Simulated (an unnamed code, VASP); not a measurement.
# Zr3N4: VASP beside the unnamed code, part 2 of 2

Wanted: the spread between two codes on one cell, functional and k mesh.

VASP 6.6.1 and the unnamed code.

So far. Step 2 (VASP: single point, PBE, spin-orbit coupling): The run ends at a pressure of 5.12 GPa, with forces up to 0.33 eV/Å.

**3. The unnamed code: single point, PBE, spin-orbit coupling**

Level of this step: the unnamed code beside VASP: Kohn-Sham DFT, plane waves, PBE, spin-orbit coupling (unnamed code).

The unnamed code runs on its fully relativistic PAW (standard-fr) files.

The same cell, functional, mesh and smearing now go to the unnamed code, which takes its cutoff from its data sets.

The input, input.yaml:

```yaml
crystal:
  lattice:
    - [-3.37, 3.37, 3.37]
    - [3.37, -3.37, 3.37]
    - [3.37, 3.37, -3.37]
  atoms:
    - { symbol: Zr, position: [0.25, 0.625, 0.375] }
    - { symbol: Zr, position: [0.375, 0.25, 0.625] }
    - { symbol: Zr, position: [0.75, 0.875, 0.125] }
    - { symbol: Zr, position: [0.125, 0.75, 0.875] }
    - { symbol: Zr, position: [0.625, 0.375, 0.25] }
    - { symbol: Zr, position: [0.875, 0.125, 0.75] }
    - { symbol: "N", position: [0.126, 0.126, 0.126] }
    - { symbol: "N", position: [0.874, 0.5, 0.0] }
    - { symbol: "N", position: [0.5, 0.0, 0.374] }
    - { symbol: "N", position: [0.0, 0.874, 0.5] }
    - { symbol: "N", position: [0.374, 0.5, 0.0] }
    - { symbol: "N", position: [0.626, 0.626, 0.626] }
    - { symbol: "N", position: [0.0, 0.374, 0.5] }
    - { symbol: "N", position: [0.5, 0.0, 0.874] }
hamiltonian:
  xc: pbe
  pseudopotentials: { kind: paw_fr }
magnetization:
  noncollinear: true
  spin_orbit: true
kpoints:
  mp_grid: { grid: [4, 4, 4] }
scf:
  occupations: { method: gaussian, width: 0.01 }
  n_extra_bands: 14
output:
  forces: true
  stress: true
  eigenvalues: true
```

The run is started by

```
$ dft run input.yaml --threads 4 --pin off --max-ram 9216MiB --backend cpu --events-out ev --progress --plain --runs-dir out
```

Numbers of over 12 decimals in the logs are rounded to 6 here.

Output:

```text
scf.n_extra_bands = 14 over 112 filled bands (N_el = 112.0): the run solves 126 bands
Engine: dft, x86_64-unknown-linux-gnu
Pseudopotentials: kind: paw_fr
Pseudopotential: Zr, paw_fr, valence charge 12, recommended cutoff 420 eV (normal), Zr.paw#standard-fr
Pseudopotential: N, paw_fr, valence charge 5, recommended cutoff 420 eV (normal), N.paw#standard-fr
Functional definition: PBE
  parameter kappa = 0.804
  parameter beta = 0.066725
  exchange = pbe_x(kappa = kappa, mu = beta*pi^2/3)
  correlation = pbe_c(beta = beta)
non-collinear run that drives no moment, with spin-orbit: no starting moment large enough to seed its density (crystal.atoms[].spin), no starting occupations that ask for one, no magnetisation constraint and no magnetic field, so the semilocal B_xc is pinned to zero
Crystal: 14 atoms, lattice volume = 153.091 Å³
Basis set: ecut = 420 eV, 3043 PW (Γ), exchange–correlation on 80×80×80 points (8 copies of the dense FFT grid, shifted against one another)
Bands: 126, of which v1, the nominal top of the filled ones, is band 112 counted from 1 (111 counted from 0)
Symmetry: 24 space group operations + 24 with time reversal
Magnetic group: BNS 220.90 (UNI 1592), of the structure as read, at distance tolerance 5.3e-5 Å
k-points: 8 of 64 (time reversal used)
Projection manifold: j_resolved (fully-relativistic pseudo-atomic orbitals)
Non-local potential: Zr, projectors of the file, l = 0: 3, l = 1: 4, l = 2: 4, l = 3: 4
Non-local potential: N, projectors of the file, l = 0: 2, l = 1: 4, l = 2: 2
PAW form: soft (Blöchl's): semilocal exchange-correlation on the pseudo side does not see the compensation charge
PAW one-centre angular grid: Zr, 590 points (default); XC on 64 Gauss nodes
PAW one-centre angular grid: N, 110 points (default); XC on 64 Gauss nodes
Initial density: superposition of atomic densities (chi_scale 0.1, normalization cell, long waves kept (reshape's long-wave potential 0.00 eV rms))
Initial wavefunctions: pseudopotential atomic-orbital guess
Functional: x = pbe(κ = 0.804, μ = 0.219515), c = pbe(β = 0.066725)
SCF iter   1: F=—  HF=-28202.851781 eV  |F-HF|=—  |Δ(HF+E_count)|=         —  Δρ=7.46e-2  dr2=1.04e1  dr2_m=0.00e0 (ungated)  ethr=3.10e-3  |M|=0.00e0 ∫|m|=0.00e0 μB  |m|>n=0.0e0 m-floor=0.0e0 τ_xc=0.0e0  β_m=0.30  ⟨swp⟩=4.2  Hψ=4567  notcnv=0
preconditioner: auto → Resta (q_TF=auto, 2.590 Å⁻¹)  ε∞=4.5  [insulator: Δε(μ)=1.558 eV  Ē_g=16.085 eV  σ=0.010 eV  W_gap=1.00  n_scr=42 (ndim 8)  ℏωp=30.0 eV  f_vac=0.000  D(μ)=0.00/eV (n_scr^D=0)  ε∞_Penn≈4.5]
spin=Noncollinear: Resta preconditioning applied to the charge; magnetization (m_x, m_y, m_z) channels mix plain (no charge-response kernel on spin).
SCF iter   2: F=—  HF=-28201.047632 eV  |F-HF|=—  |Δ(HF+E_count)|=    1.80e0  Δρ=3.78e-2  dr2=1.86e0  dr2_m=0.00e0 (ungated)  ethr=3.10e-3  |M|=0.00e0 ∫|m|=0.00e0 μB  |m|>n=0.0e0 m-floor=0.0e0 τ_xc=0.0e0  β_m=0.40  ⟨swp⟩=2.1  Hψ=1778  notcnv=0  defer=56
SCF iter   3: F=—  HF=-28200.864060 eV  |F-HF|=—  |Δ(HF+E_count)|=   1.84e-1  Δρ=2.07e-2  dr2=3.16e-1  dr2_m=0.00e0 (ungated)  ethr=1.66e-3  |M|=0.00e0 ∫|m|=0.00e0 μB  |m|>n=0.0e0 m-floor=0.0e0 τ_xc=0.0e0  β_m=0.67  ⟨swp⟩=2.0  Hψ=1392  notcnv=0  defer=56
SCF iter   4: F=—  HF=-28200.889807 eV  |F-HF|=—  |Δ(HF+E_count)|=   2.57e-2  Δρ=2.05e-3  dr2=5.05e-3  dr2_m=0.00e0 (ungated)  ethr=2.82e-4  |M|=0.00e0 ∫|m|=0.00e0 μB  |m|>n=0.0e0 m-floor=0.0e0 τ_xc=0.0e0  β_m=0.84  ⟨swp⟩=3.0  Hψ=1520  notcnv=0  defer=56
SCF iter   5: F=—  HF=-28200.890730 eV  |F-HF|=—  |Δ(HF+E_count)|=   9.23e-4  Δρ=3.68e-4  dr2=1.85e-4  dr2_m=0.00e0 (ungated)  ethr=4.51e-6  |M|=0.00e0 ∫|m|=0.00e0 μB  |m|>n=0.0e0 m-floor=0.0e0 τ_xc=0.0e0  β_m=0.89  ⟨swp⟩=2.0  Hψ=1520  notcnv=0  defer=56
SCF iter   6: F=—  HF=-28200.890777 eV  |F-HF|=—  |Δ(HF+E_count)|=   4.69e-5  Δρ=8.73e-5  dr2=1.13e-5  dr2_m=0.00e0 (ungated)  ethr=1.65e-7  |M|=0.00e0 ∫|m|=0.00e0 μB  |m|>n=0.0e0 m-floor=0.0e0 τ_xc=0.0e0  β_m=0.94  ⟨swp⟩=2.0  Hψ=1330  notcnv=0  defer=56
SCF iter   7: F=—  HF=-28200.891103 eV  |F-HF|=—  |Δ(HF+E_count)|=   3.26e-4  Δρ=1.22e-5  dr2=1.72e-7  dr2_m=0.00e0 (ungated)  ethr=1.01e-8  |M|=0.00e0 ∫|m|=0.00e0 μB  |m|>n=0.0e0 m-floor=0.0e0 τ_xc=0.0e0  β_m=0.97  ⟨swp⟩=2.9  Hψ=1856  notcnv=0  defer=56
SCF iter   8: F=-28200.891103 eV  HF=-28200.891103 eV  |F-HF|=2.40e-10  |Δ(HF+E_count)|=   7.56e-8  Δρ=1.82e-6  dr2=3.11e-9  dr2_m=0.00e0 (ungated)  ethr=8.93e-11  |M|=0.00e0 ∫|m|=0.00e0 μB  |m|>n=0.0e0 m-floor=0.0e0 τ_xc=0.0e0  ⟨swp⟩=9.6  Hψ=3656  notcnv=0
SCF 1 converged in 8 iterations: F = -28200.891103 eV  dr2 = 3.11e-9
  greatest PAW one-centre occupation: 0.995 electrons in one spin orbital (limit 2), on the Zr atom at site 5 (counted from 0), in its partial waves of l = 0
SCF converged after 8 iterations
Magnetization: |M| = 0.0000 μB,  M = (+0.0000, +0.0000, +0.0000) μB
Absolute magnetization: 0.0000 μB (∫|m|)
  site 0: m = (+0.0000, +0.0000, +0.0000) μB, |m| = 0.0000 μB  (R = 0.90 Å)
  site 1: m = (+0.0000, +0.0000, +0.0000) μB, |m| = 0.0000 μB  (R = 0.90 Å)
  site 2: m = (+0.0000, +0.0000, +0.0000) μB, |m| = 0.0000 μB  (R = 0.90 Å)
  site 3: m = (+0.0000, +0.0000, +0.0000) μB, |m| = 0.0000 μB  (R = 0.90 Å)
  site 4: m = (+0.0000, +0.0000, +0.0000) μB, |m| = 0.0000 μB  (R = 0.90 Å)
  site 5: m = (+0.0000, +0.0000, +0.0000) μB, |m| = 0.0000 μB  (R = 0.90 Å)
  site 6: m = (+0.0000, +0.0000, +0.0000) μB, |m| = 0.0000 μB  (R = 0.90 Å)
  site 7: m = (+0.0000, +0.0000, +0.0000) μB, |m| = 0.0000 μB  (R = 0.90 Å)
  site 8: m = (+0.0000, +0.0000, +0.0000) μB, |m| = 0.0000 μB  (R = 0.90 Å)
  site 9: m = (+0.0000, +0.0000, +0.0000) μB, |m| = 0.0000 μB  (R = 0.90 Å)
  site 10: m = (+0.0000, +0.0000, +0.0000) μB, |m| = 0.0000 μB  (R = 0.90 Å)
  site 11: m = (+0.0000, +0.0000, +0.0000) μB, |m| = 0.0000 μB  (R = 0.90 Å)
  site 12: m = (+0.0000, +0.0000, +0.0000) μB, |m| = 0.0000 μB  (R = 0.90 Å)
  site 13: m = (+0.0000, +0.0000, +0.0000) μB, |m| = 0.0000 μB  (R = 0.90 Å)
Free energy (F): -28200.891103 eV
Harris-Foulkes:  -28200.891103 eV  (|F-HF|=2.40e-10)
Internal energy: -28200.891103 eV  (E = F + TS)
E sigma→0 (E₀):  -28200.891103 eV
Fermi energy:    16.587024 eV
--- Per-component energies (eV) ---
  E_band       = -87.528903
  E_kinetic    = 3070.594436
  E_local      = -3855.206589  (includes V_loc(G=0)·N_el)
  E_nonlocal   = 825.354382
  E_hartree    = 1139.157774
  E_xc         = -1468.804483
  E_vxc        = -1780.963710  (∫ρ·V_xc dr)
  E_paw        = -18739.523244  (= ΣΔE_a)
  E_vpaw       = -625.622423  (= ΣTr[D̂ρ^β])
  E_aug_tail   = 0.000930  (compensation charges beyond the density's cutoff)
  E_ewald      = -9172.464309
  E_smearing   = -0.000000  (= −TS)
  E_closure    = -0.000000  (closes the sum)
  Σ components = -28200.891103   (vs F -28200.891103, Δ=0.00e0)
--- Forces (eV/Å), atoms counted from 1 ---
  atom   1  Zr     0.00000000    -0.00000000     0.00000000
  atom   2  Zr    -0.00000000     0.00000000    -0.00000000
  atom   3  Zr     0.00000000    -0.00000000     0.00000000
  atom   4  Zr    -0.00000000     0.00000000    -0.00000000
  atom   5  Zr     0.00000000     0.00000000     0.00000000
  atom   6  Zr    -0.00000000     0.00000000    -0.00000000
  atom   7  N      0.18368865     0.18368865     0.18368865
  atom   8  N      0.18368865    -0.18368865    -0.18368865
  atom   9  N     -0.18368865    -0.18368865     0.18368865
  atom  10  N     -0.18368865     0.18368865    -0.18368865
  atom  11  N      0.18368865    -0.18368865    -0.18368865
  atom  12  N      0.18368865     0.18368865     0.18368865
  atom  13  N     -0.18368865     0.18368865    -0.18368865
  atom  14  N     -0.18368865    -0.18368865     0.18368865
  max |Σ_I F_I| component: 1.39e-16 eV/Å
--- Stress (GPa, compression-positive) ---
        7.617863      -0.000000       0.000000
       -0.000000       7.617863       0.000000
        0.000000       0.000000       7.617863
  P = ⅓ Tr σ = 7.6179 GPa (76.179 kbar)
--- Band table (eV; the first three rows and the last of 8) ---
  k-point 0: bands = [... 108 lower, 16.2553, 16.2553, 16.2553, 16.2553, 16.9188, 16.9188, 16.9188, 16.9188, ... 10 higher]
  k-point 1: bands = [... 108 lower, 15.7069, 15.7079, 15.9297, 15.9322, 17.6278, 17.6448, 17.7363, 17.7621, ... 10 higher]
  k-point 2: bands = [... 108 lower, 15.3185, 15.3185, 15.3291, 15.3291, 18.4647, 18.4647, 18.5061, 18.5061, ... 10 higher]
  k-point 7: bands = [... 108 lower, 15.6741, 15.6741, 15.6741, 15.6741, 19.6213, 19.6213, 19.6213, 19.6213, ... 10 higher]
```

Wall time 14 s (4 threads of Intel Xeon Platinum 8259CL at 2.50GHz (Skylake/Cascade Lake), shared host); peak memory 2.2 GiB; 51 s of CPU time.

The run ends at a pressure of 7.62 GPa, with forces up to 0.32 eV/Å.

**4. Side by side**

Known differences besides the potentials themselves: spin-orbit coupling enters by fully relativistic files in the unnamed code and inside the spheres in VASP; the cutoff is 420 eV in the unnamed code and 450 eV in VASP. Total energies have different zeros and are not compared.

The two programs side by side:

```csv
quantity,unnamed code,VASP,difference
gap on the k mesh (eV),0.664,0.659,+0.005
```

Forces on 7 of the 14 atoms, those with the largest forces and the largest differences (eV/Å; atoms numbered as in POSCAR):

| atom | unnamed code x, y, z | VASP x, y, z |
| --- | --- | --- |
| N7 | 0.184, 0.184, 0.184 | 0.191, 0.191, 0.191 |
| N8 | 0.184, -0.184, -0.184 | 0.191, -0.191, -0.191 |
| N9 | -0.184, -0.184, 0.184 | -0.191, -0.191, 0.191 |
| N10 | -0.184, 0.184, -0.184 | -0.191, 0.191, -0.191 |
| N11 | 0.184, -0.184, -0.184 | 0.191, -0.191, -0.191 |
| N12 | 0.184, 0.184, 0.184 | 0.191, 0.191, 0.191 |
| N13 | -0.184, 0.184, -0.184 | -0.191, 0.191, -0.191 |

The forces differ by 5.2 meV/Å r.m.s., which is 3.6 % of the r.m.s. force of 0.14 eV/Å (both taken over all components). Not compared: the pressure (VASP's GW data sets at this cutoff don't carry it). A gap on the mesh is an upper bound, since the band edges may lie between its points.

**5. Further runs**

Further runs change the set-up of one program: the unnamed code's method, potentials or start, or VASP's data sets, cutoff or form of LDA. The table gives the unnamed code less VASP for each quantity, since a change that brings one quantity closer may part another.

| run | r.m.s. force difference (meV/Å) | gap on the k mesh (eV) |
| --- | --- | --- |
| as above | 5.2 | 0.0048 |
| norm-conserving potentials (cutoff 1143 eV) | 0.81 | 0.014 |

The further unnamed-code run took 40 s on 4 threads of Intel Xeon Platinum 8259CL at 2.50GHz (Skylake/Cascade Lake), shared host.

**6. What came out**

| Property | Result |
| --- | --- |
| r.m.s. force difference (single point, PBE, spin-orbit coupling) | 5.2 meV/Å |

**Reading.** The r.m.s. force difference is 5.2 meV/Å (single point, PBE, spin-orbit coupling), within the 12 meV/Å picked in this series as the mark of a large difference. Single point, PBE, spin-orbit coupling, norm-conserving potentials (cutoff 1143 eV): r.m.s. force difference goes from 5.2 to 0.81 meV/Å; the difference in gap on the k mesh goes from 0.0048 to 0.014 eV. 4 further runs of this series are not shown here. How closely two codes agree says nothing of how well the functional describes the real material.

[Lines on the potential files, build, host, timing and source positions are cut from VASP's logs without a mark.]

[Logs are printed without paths, hosts, clocks, repeated set-up lines and the standing remarks that a program may print on its own settings, such as how far it seeks lower states.]

[Hosts, paths, dates, database ids (printed as entryN), source tags and the programs' standing remarks are cut or masked in the printed files.]
